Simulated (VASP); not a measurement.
# Zr7Ir8 (a cell with a defect) in VASP: further runs

The runs below take Zr7Ir8 (a cell with a defect) through single point, with PBE.

Everything below comes from runs of VASP 6.6.1. Logs are shortened: lines on timing, memory, paths and dates and some standing lists are left out, and cuts for length are marked.

## 1. The structure

The cell holds a defect, 15 atoms: a = 6.692 Å, b = 6.692 Å, c = 6.692 Å, α = 90.00°, β = 90.00°, γ = 90.00°.

## 2. Single point, PBE

INCAR reads:

```
ALGO     = Fast           # electronic algorithm
EDIFF    = 1E-7           # SCF threshold, eV
ENCUT    = 520            # plane-wave cutoff, eV
GGA      = PE             # functional
ISIF     = 2              # what is computed and relaxed
ISMEAR   = -1             # smearing method
LASPH    = T              # aspherical terms in the spheres
LCHARG   = F              # write CHGCAR
LREAL    = Auto         
LWAVE    = F              # write WAVECAR
NBANDS   = 91             # bands
NELM     = 100            # most SCF steps
PREC     = Accurate       # precision mode
SIGMA    = 0.1            # smearing width, eV
```

KPOINTS reads:

```
k-points
0
Gamma
  2 2 2
```

POSCAR reads:

```
Zr7Ir8
1.0
    6.6917140000      0.0000000000      0.0000000000
    0.0000000000      6.6917140000      0.0000000000
    0.0000000000      0.0000000000      6.6917140000
Zr Ir
7 8
Direct
    0.2529683725      0.2478650462      0.2521738078
    0.2299125456      0.2472486122      0.7516430021
    0.2427020940      0.7491599312      0.7503058260
    0.7554786412      0.2535537233      0.2497118078
    0.7583040758      0.2478849216      0.7501055783
    0.3187045950      0.7482640471      0.2505020388
    0.7438665191      0.7476265423      0.7522316405
   -0.0067623930     -0.0206837889     -0.0190405627
    0.0194794637     -0.0213966108      0.4332274213
    0.0284109572      0.5193454173      0.0611130422
   -0.0058431965      0.5168438161      0.5206110124
    0.5049350585      0.0386344963      0.0038009694
    0.4929109343      0.0029316854      0.5411522369
    0.4903580757      0.4920438919     -0.0401544358
    0.5018824773      0.4619548893      0.5008636053
```

Potentials or basis: VASP PAW PBE potentials, release 64 (Zr_sv, Ir).

On the command line:

```
$ cat potpaw_PBE.64/Zr_sv/POTCAR potpaw_PBE.64/Ir/POTCAR > POTCAR
$ mpirun -np 1 vasp_std > vasp.out
```

OUTCAR:

```text
EDIFF = 1E-7
   ENCUT = 520
   GGA = PE
   ISIF = 2
   ISMEAR = -1
   LASPH = T
   LREAL = Auto
   NELM = 100
   PREC = Accurate

 ion  position               nearest neighbor table
   1  0.253  0.248  0.252-   9 2.68  10 2.68  12 2.75  15 2.76  13 3.00  14 3.00  11 3.08   8 3.09
                             4 3.33   2 3.35   2 3.35   4 3.36   6 3.37   6 3.38
   2  0.230  0.247  0.752-  14 2.77  13 2.78   8 2.84  11 2.85  12 2.86  15 2.86  10 3.07   9 3.12
                             5 3.16   3 3.33   1 3.35   1 3.35   3 3.36   5 3.54
   3  0.243  0.749  0.750-   8 2.75  11 2.75  13 2.77  14 2.77  10 2.96   9 3.02  15 3.08  12 3.12
                             2 3.33   7 3.34   7 3.35   2 3.36   6 3.38   6 3.39
   4  0.755  0.254  0.250-  12 2.75  15 2.77   9 2.83  10 2.84  11 2.99   8 3.02  14 3.08  13 3.11
                             1 3.33   5 3.34   5 3.35   1 3.36
   5  0.758  0.248  0.750-  12 2.78  15 2.79  13 2.79  14 2.80   8 2.84  11 2.84   2 3.16   9 3.29
                            10 3.30   4 3.34   7 3.35   4 3.35   7 3.35   2 3.54
   6  0.319  0.748  0.251-  10 2.78   9 2.81  15 2.82  14 2.84  13 2.84  12 2.84  11 3.22   8 3.22
                             1 3.37   1 3.38   3 3.38   3 3.39
   7  0.744  0.748  0.752-   8 2.74  11 2.76  14 2.78  13 2.78  15 3.02  12 3.03  10 3.20   9 3.22
                             3 3.34   5 3.35   5 3.35   3 3.35
   8  0.993  0.979  0.981-   7 2.74   3 2.75   2 2.84   5 2.84   4 3.02   9 3.03   1 3.09  10 3.13
                             6 3.22  12 3.30
   9  0.019  0.979  0.433-   1 2.68   6 2.81   4 2.83   3 3.02   8 3.03   2 3.12  11 3.15   7 3.22
                            13 3.25   5 3.29
  10  0.028  0.519  0.061-   1 2.68   6 2.78   4 2.84   3 2.96   2 3.07  11 3.08   8 3.13  14 3.17
                             7 3.20   5 3.30
  11  0.994  0.517  0.521-   3 2.75   7 2.76   5 2.84   2 2.85   4 2.99   1 3.08  10 3.08   9 3.15
                             6 3.22  15 3.32
  12  0.505  0.039  0.004-   1 2.75   4 2.75   5 2.78   6 2.84   2 2.86   7 3.03  14 3.05  13 3.11
                             3 3.12   8 3.30
  13  0.493  0.003  0.541-   3 2.77   7 2.78   2 2.78   5 2.79   6 2.84   1 3.00  15 3.08  12 3.11
                             4 3.11   9 3.25
  14  0.490  0.492  0.960-   2 2.77   3 2.77   7 2.78   5 2.80   6 2.84   1 3.00  12 3.05   4 3.08
                            15 3.08  10 3.17
  15  0.502  0.462  0.501-   1 2.76   4 2.77   5 2.79   6 2.82   2 2.86   7 3.02  14 3.08   3 3.08
                            13 3.08  11 3.32

  LATTYP: Found a simple cubic cell.
 ALAT       =     6.6917140000

  Lattice vectors:

 A1 = (   6.6917140000,   0.0000000000,   0.0000000000)
 A2 = (   0.0000000000,   6.6917140000,   0.0000000000)
 A3 = (   0.0000000000,   0.0000000000,   6.6917140000)

Analysis of symmetry for initial positions (statically):
=====================================================================
 Subroutine PRICEL returns:
 Original cell was already a primitive cell.

 Routine SETGRP: Setting up the symmetry group for a
 simple cubic supercell.

 Subroutine GETGRP returns: Found  1 space group operations
 (whereof  1 operations were pure point group operations)
 out of a pool of 48 trial point group operations.

The static configuration has the point symmetry C_1 .

Analysis of symmetry for dynamics (positions and initial velocities):
=====================================================================
 Subroutine PRICEL returns:
 Original cell was already a primitive cell.

 Routine SETGRP: Setting up the symmetry group for a
 simple cubic supercell.

 Subroutine GETGRP returns: Found  1 space group operations
 (whereof  1 operations were pure point group operations)
 out of a pool of 48 trial point group operations.

The dynamic configuration has the point symmetry C_1 .

 Subroutine INISYM returns: Found  1 space group operations
 (whereof  1 operations are pure point group operations),
 and found     1 'primitive' translations

----------------------------------------------------------------------------------------

                                     Primitive cell

  volume of cell :     299.6485

  direct lattice vectors                    reciprocal lattice vectors
     6.691714000  0.000000000  0.000000000     0.149438544  0.000000000  0.000000000
     0.000000000  6.691714000  0.000000000     0.000000000  0.149438544  0.000000000
[... 59 lines left out ...]
     0.000000000  0.000000000  0.000000000

 Subroutine IBZKPT returns following result:
 ===========================================

 Found      8 irreducible k-points:

 Following reciprocal coordinates:
            Coordinates               Weight
  0.000000  0.000000  0.000000      1.000000
  0.500000  0.000000  0.000000      1.000000
  0.000000  0.500000  0.000000      1.000000
  0.000000  0.000000  0.500000      1.000000
  0.500000  0.500000  0.000000      1.000000
  0.000000  0.500000  0.500000      1.000000
  0.500000  0.000000  0.500000      1.000000
  0.500000  0.500000  0.500000      1.000000
   k-points           NKPTS =      8   k-points in BZ     NKDIM =      8   number of bands    NBANDS=     91
   number of dos      NEDOS =    301   number of ions     NIONS =     15
   total plane-waves  NPLWV = 125000
   dimension x,y,z NGX =    50 NGY =   50 NGZ =   50
   dimension x,y,z NGXF=   100 NGYF=  100 NGZF=  100
   ions per type =               7   8
   NGX,Y,Z   is equivalent  to a cutoff of  12.42, 12.42, 12.42 a.u.
   NGXF,Y,Z  is equivalent  to a cutoff of  24.84, 24.84, 24.84 a.u.
 SYSTEM =  unknown system
   PREC   = accura    normal or accurate (medium, high low for compatibility)
   ISTART =      0    job   : 0-new  1-cont  2-samecut
   ICHARG =      2    charge: 1-file 2-atom 10-const
   ISPIN  =      1    spin polarized calculation?
   LNONCOLLINEAR =      F non collinear calculations
   LSORBIT =      F    spin-orbit coupling
   LASPH  =      T    aspherical Exc in radial PAW
   ENCUT  =  520.0 eV  38.22 Ry    6.18 a.u.  12.44 12.44 12.44*2*pi/ulx,y,z
   NELM   =    100;   NELMIN=  2; NELMDL= -5     # of ELM steps
   EDIFF  = 0.1E-06   stopping-criterion for ELM
   LREAL  =      T    real-space projection
   EDIFFG = 0.1E-05   stopping-criterion for IOM
   NSW    =      0    number of steps for IOM
   IBRION =     -1    ionic relax: 0-MD 1-quasi-New 2-CG
   NFREE  =      0    steps in history (QN), initial steepest desc. (CG)
   ISIF   =      2    stress and relaxation
   ISYM   =      2    0-nonsym 1-usesym 2-fastsym
   POTIM  = 0.5000    time-step for ionic-motion
   TEBEG  =    0.0;   TEEND  =   0.0 temperature during run
   PSTRESS=    0.0 pullay stress
   NELECT =     156.0000    total number of electrons
   NUPDOWN=      -1.0000    fix difference up-down
   EMIN   =  10.00;   EMAX   =-10.00  energy-range for DOS
   EFERMI =   0.00;   METHOD = LEGACY
   ISMEAR =    -1;   SIGMA  =   0.10  broadening in eV -4-tet -1-fermi 0-gaus
   EFERMI_NEDOS =   21; number of points for ismear=-14 and -15
   IALGO  =     68    algorithm
   IMIX   =      4    mixing-type and parameters
     AMIX     =   0.40;   BMIX     =  1.00
     AMIX_MAG =   1.60;   BMIX_MAG =  1.00
  volume/ion in A,a.u.               =      19.98       134.81
  Fermi-wavevector in a.u.,A,eV,Ry     =   1.316979  2.488730 23.598418  1.734435
  Thomas-Fermi vector in A             =   2.447053
   LORBIT       =      0    0 simple, 1 ext, 2 COOP (PROOUT), +10 PAW based schemes
   GGA     = PE    functional components
   LHFCALC =     F    Hartree Fock is set to
   AEXX    =    0.0000 exact exchange contribution
   IVDW    =     0    specifies the selected vdW correction
   LEPSILON=     F    determine dielectric tensor
   LRPA    =     F    only Hartree local field effects (RPA)
 non-spin polarized calculation
 RMM-DIIS sequential band-by-band and
  energy-cutoff  :      520.00
  volume of cell :      299.65
 maximum number of plane-waves:      8144
 NGX is ok and might be reduce to    50
   NGX = 25   NGY = 25   NGZ = 25

 number of electron     156.0000005 magnetization

 Free energy of the ion-electron system (eV)
  ---------------------------------------------------
  ext. energy  EPLUGINS =         0.00000000
  ---------------------------------------------------
  free energy    TOTEN  =      -138.88499047 eV

  energy without entropy =     -138.38568021  energy(sigma->0) =     -138.63533534

 E-fermi :   7.9292     XC(G=0): -11.7829

 val. band max:        7.9180905613   @ k =   0.0000   0.5000   0.0000
 cond. band min:       7.9494603023   @ k =   0.5000   0.5000   0.0000
 fundamental gap:      0.0313697410
 Fermi energy:         7.9291777810

 k-point     1 :       0.0000    0.0000    0.0000
  band No.  band energies     occupation
      1     -40.9927      2.00000
      2     -40.9643      2.00000
      3     -40.8875      2.00000
      4     -40.8610      2.00000
      5     -40.8373      2.00000
      6     -40.8070      2.00000
[... 733 lines left out ...]
     89      10.1650      0.00000
     90      10.2030      0.00000
 [bands above 90 left out]

------------------------ aborting loop because EDIFF is reached ----------------------------------------

  FORCE on cell =-STRESS in cart. coord.  units (eV):
  Direction    XX          YY          ZZ          XY          YZ          ZX
  --------------------------------------------------------------------------------------
  -------------------------------------------------------------------------------------
  Total      -13.9544367    -12.6772731    -15.9894819      0.2374450      0.9738238      0.2785428
  in kB      -74.6123605    -67.7835505    -85.4934533      1.2695844      5.2068956      1.4893280
  external PRESSURE =     -75.9631214 kB  Pullay stress =       0.0000000 kB

 VOLUME and BASIS-vectors are now :
 -----------------------------------------------------------------------------
  energy-cutoff  :      520.00
  volume of cell :      299.65
      direct lattice vectors                 reciprocal lattice vectors
     6.691714000  0.000000000  0.000000000     0.149438544  0.000000000  0.000000000
     0.000000000  6.691714000  0.000000000     0.000000000  0.149438544  0.000000000
     0.000000000  0.000000000  6.691714000     0.000000000  0.000000000  0.149438544

 POSITION                                       TOTAL-FORCE (eV/Angst)
 -----------------------------------------------------------------------------------
      1.69279      1.65864      1.68748         0.003945     -0.001361      0.000018
      1.53851      1.65452      5.02978        -0.013070     -0.003016      0.001287
      1.62409      5.01316      5.02083        -0.007682     -0.001118     -0.000672
      5.05545      1.69671      1.67100        -0.004214      0.005311      0.001406
      5.07435      1.65878      5.01949        -0.001119     -0.001030     -0.000335
      2.13268      5.00717      1.67629         0.042254     -0.003634     -0.000987
      4.97774      5.00290      5.03372        -0.014230      0.002080      0.001695
      6.64646      6.55330      6.56430         0.001003     -0.003739     -0.003160
      0.13035      6.54853      2.89903        -0.000960     -0.023576     -0.037391
      0.19012      3.47531      0.40895        -0.009367      0.007019      0.033742
      6.65261      3.45857      3.48378         0.001044      0.016853      0.018621
      3.37888      0.25853      0.02544         0.001901      0.014576      0.002905
      3.29842      0.01962      3.62124        -0.004102      0.004060      0.005217
      3.28134      3.29262      6.42301        -0.011771      0.011925     -0.021329
      3.35845      3.09127      3.35164         0.016368     -0.024350     -0.001017
 -----------------------------------------------------------------------------------
    total drift:                               -0.000964      0.001494      0.002493

  FREE ENERGIE OF THE ION-ELECTRON SYSTEM (eV)
  ---------------------------------------------------
  free  energy   TOTEN  =      -138.8849904745 eV

  energy  without entropy=     -138.3856802073  energy(sigma->0) =     -138.63533534
```

Run time: 19 min. Hardware: 1 thread of Intel Xeon 6975P-C (Granite Rapids), shared host; peak memory 0.45 GiB.

Results:

| Property | Result |
| --- | --- |
| Free energy | -138.8850 eV |
| Pressure | -7.6 GPa |
| Largest force | 0.044 eV/Å |
| Band gap on the k mesh | none (metal or under the smearing width) |

Forces on the atoms (eV/Å):
```
Zr   0.004 -0.001  0.000
Zr  -0.013 -0.003  0.001
Zr  -0.008 -0.001 -0.001
Zr  -0.004  0.005  0.001
Zr  -0.001 -0.001  0.000
Zr   0.042 -0.004 -0.001
Zr  -0.014  0.002  0.002
Ir   0.001 -0.004 -0.003
Ir  -0.001 -0.024 -0.037
Ir  -0.009  0.007  0.034
Ir   0.001  0.017  0.019
Ir   0.002  0.015  0.003
Ir  -0.004  0.004  0.005
Ir  -0.012  0.012 -0.021
Ir   0.016 -0.024 -0.001
```

Stress tensor (GPa, compression positive):
```
-7.46  0.13  0.15
 0.13 -6.78  0.52
 0.15  0.52 -8.55
```

Levels at points of the mesh, in eV from the Fermi level:
| k point | band 74 | band 75 | band 76 | band 77 | band 78 | band 79 | band 80 | band 81 | band 82 | band 83 |
| --- | --- | --- | --- | --- | --- | --- | --- | --- | --- | --- |
| (0.00, 0.00, 0.00) | -0.34 | -0.27 | -0.25 | -0.07 | 0.11 | 0.20 | 0.34 | 0.43 | 0.68 | 0.98 |
| (0.50, 0.00, 0.00) | -0.30 | -0.20 | -0.19 | -0.14 | -0.13 | 0.02 | 0.05 | 0.09 | 0.22 | 0.44 |
| (0.00, 0.50, 0.00) | -0.34 | -0.31 | -0.24 | -0.20 | -0.16 | -0.01 | 0.07 | 0.30 | 0.34 | 0.47 |
| (0.00, 0.00, 0.50) | -0.40 | -0.36 | -0.32 | -0.24 | -0.19 | -0.11 | 0.04 | 0.14 | 0.35 | 0.55 |
| (0.50, 0.50, 0.00) | -0.76 | -0.53 | -0.25 | -0.07 | 0.02 | 0.04 | 0.11 | 0.84 | 0.89 | 0.94 |
| (0.00, 0.50, 0.50) | -0.74 | -0.51 | -0.36 | -0.32 | -0.26 | -0.07 | 0.12 | 0.83 | 0.95 | 1.07 |
| (0.50, 0.00, 0.50) | -0.69 | -0.60 | -0.40 | -0.36 | -0.16 | -0.09 | 0.13 | 0.81 | 0.97 | 1.10 |
| (0.50, 0.50, 0.50) | -1.61 | -1.31 | -1.16 | 1.00 | 1.09 | 1.14 | 1.21 | 1.30 | 1.34 | 1.37 |

Caveat: the k mesh is coarse (spacing up to 0.47 Å⁻¹), so the values aren't converged. The run has no spin-orbit coupling, so splittings on Ir are missing.

## 3. Single point, PBE

INCAR reads:

```
PREC = Accurate ; ENCUT = 520
EDIFF = 1E-6 ; ISMEAR = -1
SIGMA = 0.1 ; LREAL = Auto
LASPH = True ; NELM = 100
ALGO = Fast ; ISIF = 2
LWAVE = False ; LCHARG = False
GGA = PE ; NBANDS = 91
```

KPOINTS reads:

```
regular mesh
0
Gamma
  2 2 2
```

POSCAR reads:

```
Zr7Ir8
1.0
    6.6917140000      0.0000000000      0.0000000000
    0.0000000000      6.6917140000      0.0000000000
    0.0000000000      0.0000000000      6.6917140000
Zr Ir
7 8
Direct
    0.2495906131      0.2510008647      0.2504787264
    0.2496158682      0.2497768135      0.7504349409
    0.2496025682      0.7493328316      0.7505521007
    0.7495569894      0.2488680777      0.2505722749
    0.7497035886      0.2465472971      0.7505525490
    0.2497535011      0.7537680182      0.2504573567
    0.7495800030      0.7436969064      0.7503590261
   -0.0111328727     -0.0067223435     -0.0315077721
    0.0105684433      0.0123425777      0.4889913107
    0.0344905655      0.5063627943      0.0091991379
   -0.0139429151      0.4817244132      0.5092946291
    0.4887102168      0.0122309471      0.0118625811
    0.5102912348     -0.0065950218      0.5328817101
    0.5132817990      0.4814690227     -0.0082074637
    0.4643831162      0.5062913627      0.4917442676
```

Potentials or basis: VASP PAW PBE potentials, release 64 (Zr_sv, Ir).

On the command line:

```
$ cat potpaw_PBE.64/Zr_sv/POTCAR potpaw_PBE.64/Ir/POTCAR > POTCAR
$ mpirun -np 1 vasp_std > vasp.out
```

Wall time 8.9 min (1 thread of Intel Xeon 6975P-C (Granite Rapids), shared host); peak memory 0.45 GiB.

The run converged. Its results:

```yaml
Free_energy: -138.8982 eV
Pressure: -7.8 GPa
Largest_force: 0.012 eV/Å
Band_gap_on_the_k_mesh: none (metal or under the smearing width)
```

Forces on the atoms (eV/Å):
```
Zr  -0.003 -0.005 -0.004
Zr   0.002 -0.003  0.004
Zr  -0.001  0.006 -0.003
Zr   0.003  0.002 -0.001
Zr  -0.002 -0.002  0.001
Zr  -0.003  0.006  0.002
Zr   0.001 -0.006  0.004
Ir   0.001  0.008 -0.003
Ir   0.010 -0.005  0.002
Ir  -0.004 -0.007  0.001
Ir   0.000  0.003  0.008
Ir  -0.011 -0.003 -0.003
Ir  -0.001  0.005  0.001
Ir  -0.001  0.006 -0.010
Ir   0.008 -0.006  0.001
```

Stress tensor (GPa, compression positive):
```
-8.10  0.00  0.28
 0.00 -7.30  0.00
 0.28  0.00 -7.88
```

Levels at points of the mesh, in eV from the Fermi level:
| k point | band 74 | band 75 | band 76 | band 77 | band 78 | band 79 | band 80 | band 81 | band 82 | band 83 |
| --- | --- | --- | --- | --- | --- | --- | --- | --- | --- | --- |
| (0.00, 0.00, 0.00) | -0.39 | -0.33 | -0.07 | 0.07 | 0.13 | 0.22 | 0.29 | 0.34 | 0.36 | 0.70 |
| (0.50, 0.00, 0.00) | -0.29 | -0.28 | -0.25 | -0.23 | -0.18 | -0.09 | -0.04 | 0.09 | 0.33 | 0.35 |
| (0.00, 0.50, 0.00) | -0.29 | -0.29 | -0.24 | -0.22 | -0.21 | -0.06 | 0.09 | 0.14 | 0.38 | 0.41 |
| (0.00, 0.00, 0.50) | -0.28 | -0.28 | -0.24 | -0.23 | -0.17 | -0.07 | -0.05 | 0.11 | 0.34 | 0.36 |
| (0.50, 0.50, 0.00) | -0.86 | -0.57 | -0.49 | -0.15 | -0.13 | 0.09 | 0.12 | 0.79 | 1.06 | 1.07 |
| (0.00, 0.50, 0.50) | -0.87 | -0.57 | -0.49 | -0.10 | -0.06 | 0.10 | 0.11 | 0.79 | 1.02 | 1.03 |
| (0.50, 0.00, 0.50) | -0.83 | -0.59 | -0.47 | -0.34 | -0.10 | 0.00 | 0.05 | 0.79 | 1.16 | 1.23 |
| (0.50, 0.50, 0.50) | -1.58 | -1.52 | -1.48 | 1.33 | 1.34 | 1.41 | 1.50 | 1.54 | 1.56 | 1.68 |

Caveat: the k mesh is coarse (spacing up to 0.47 Å⁻¹), so the values aren't converged.
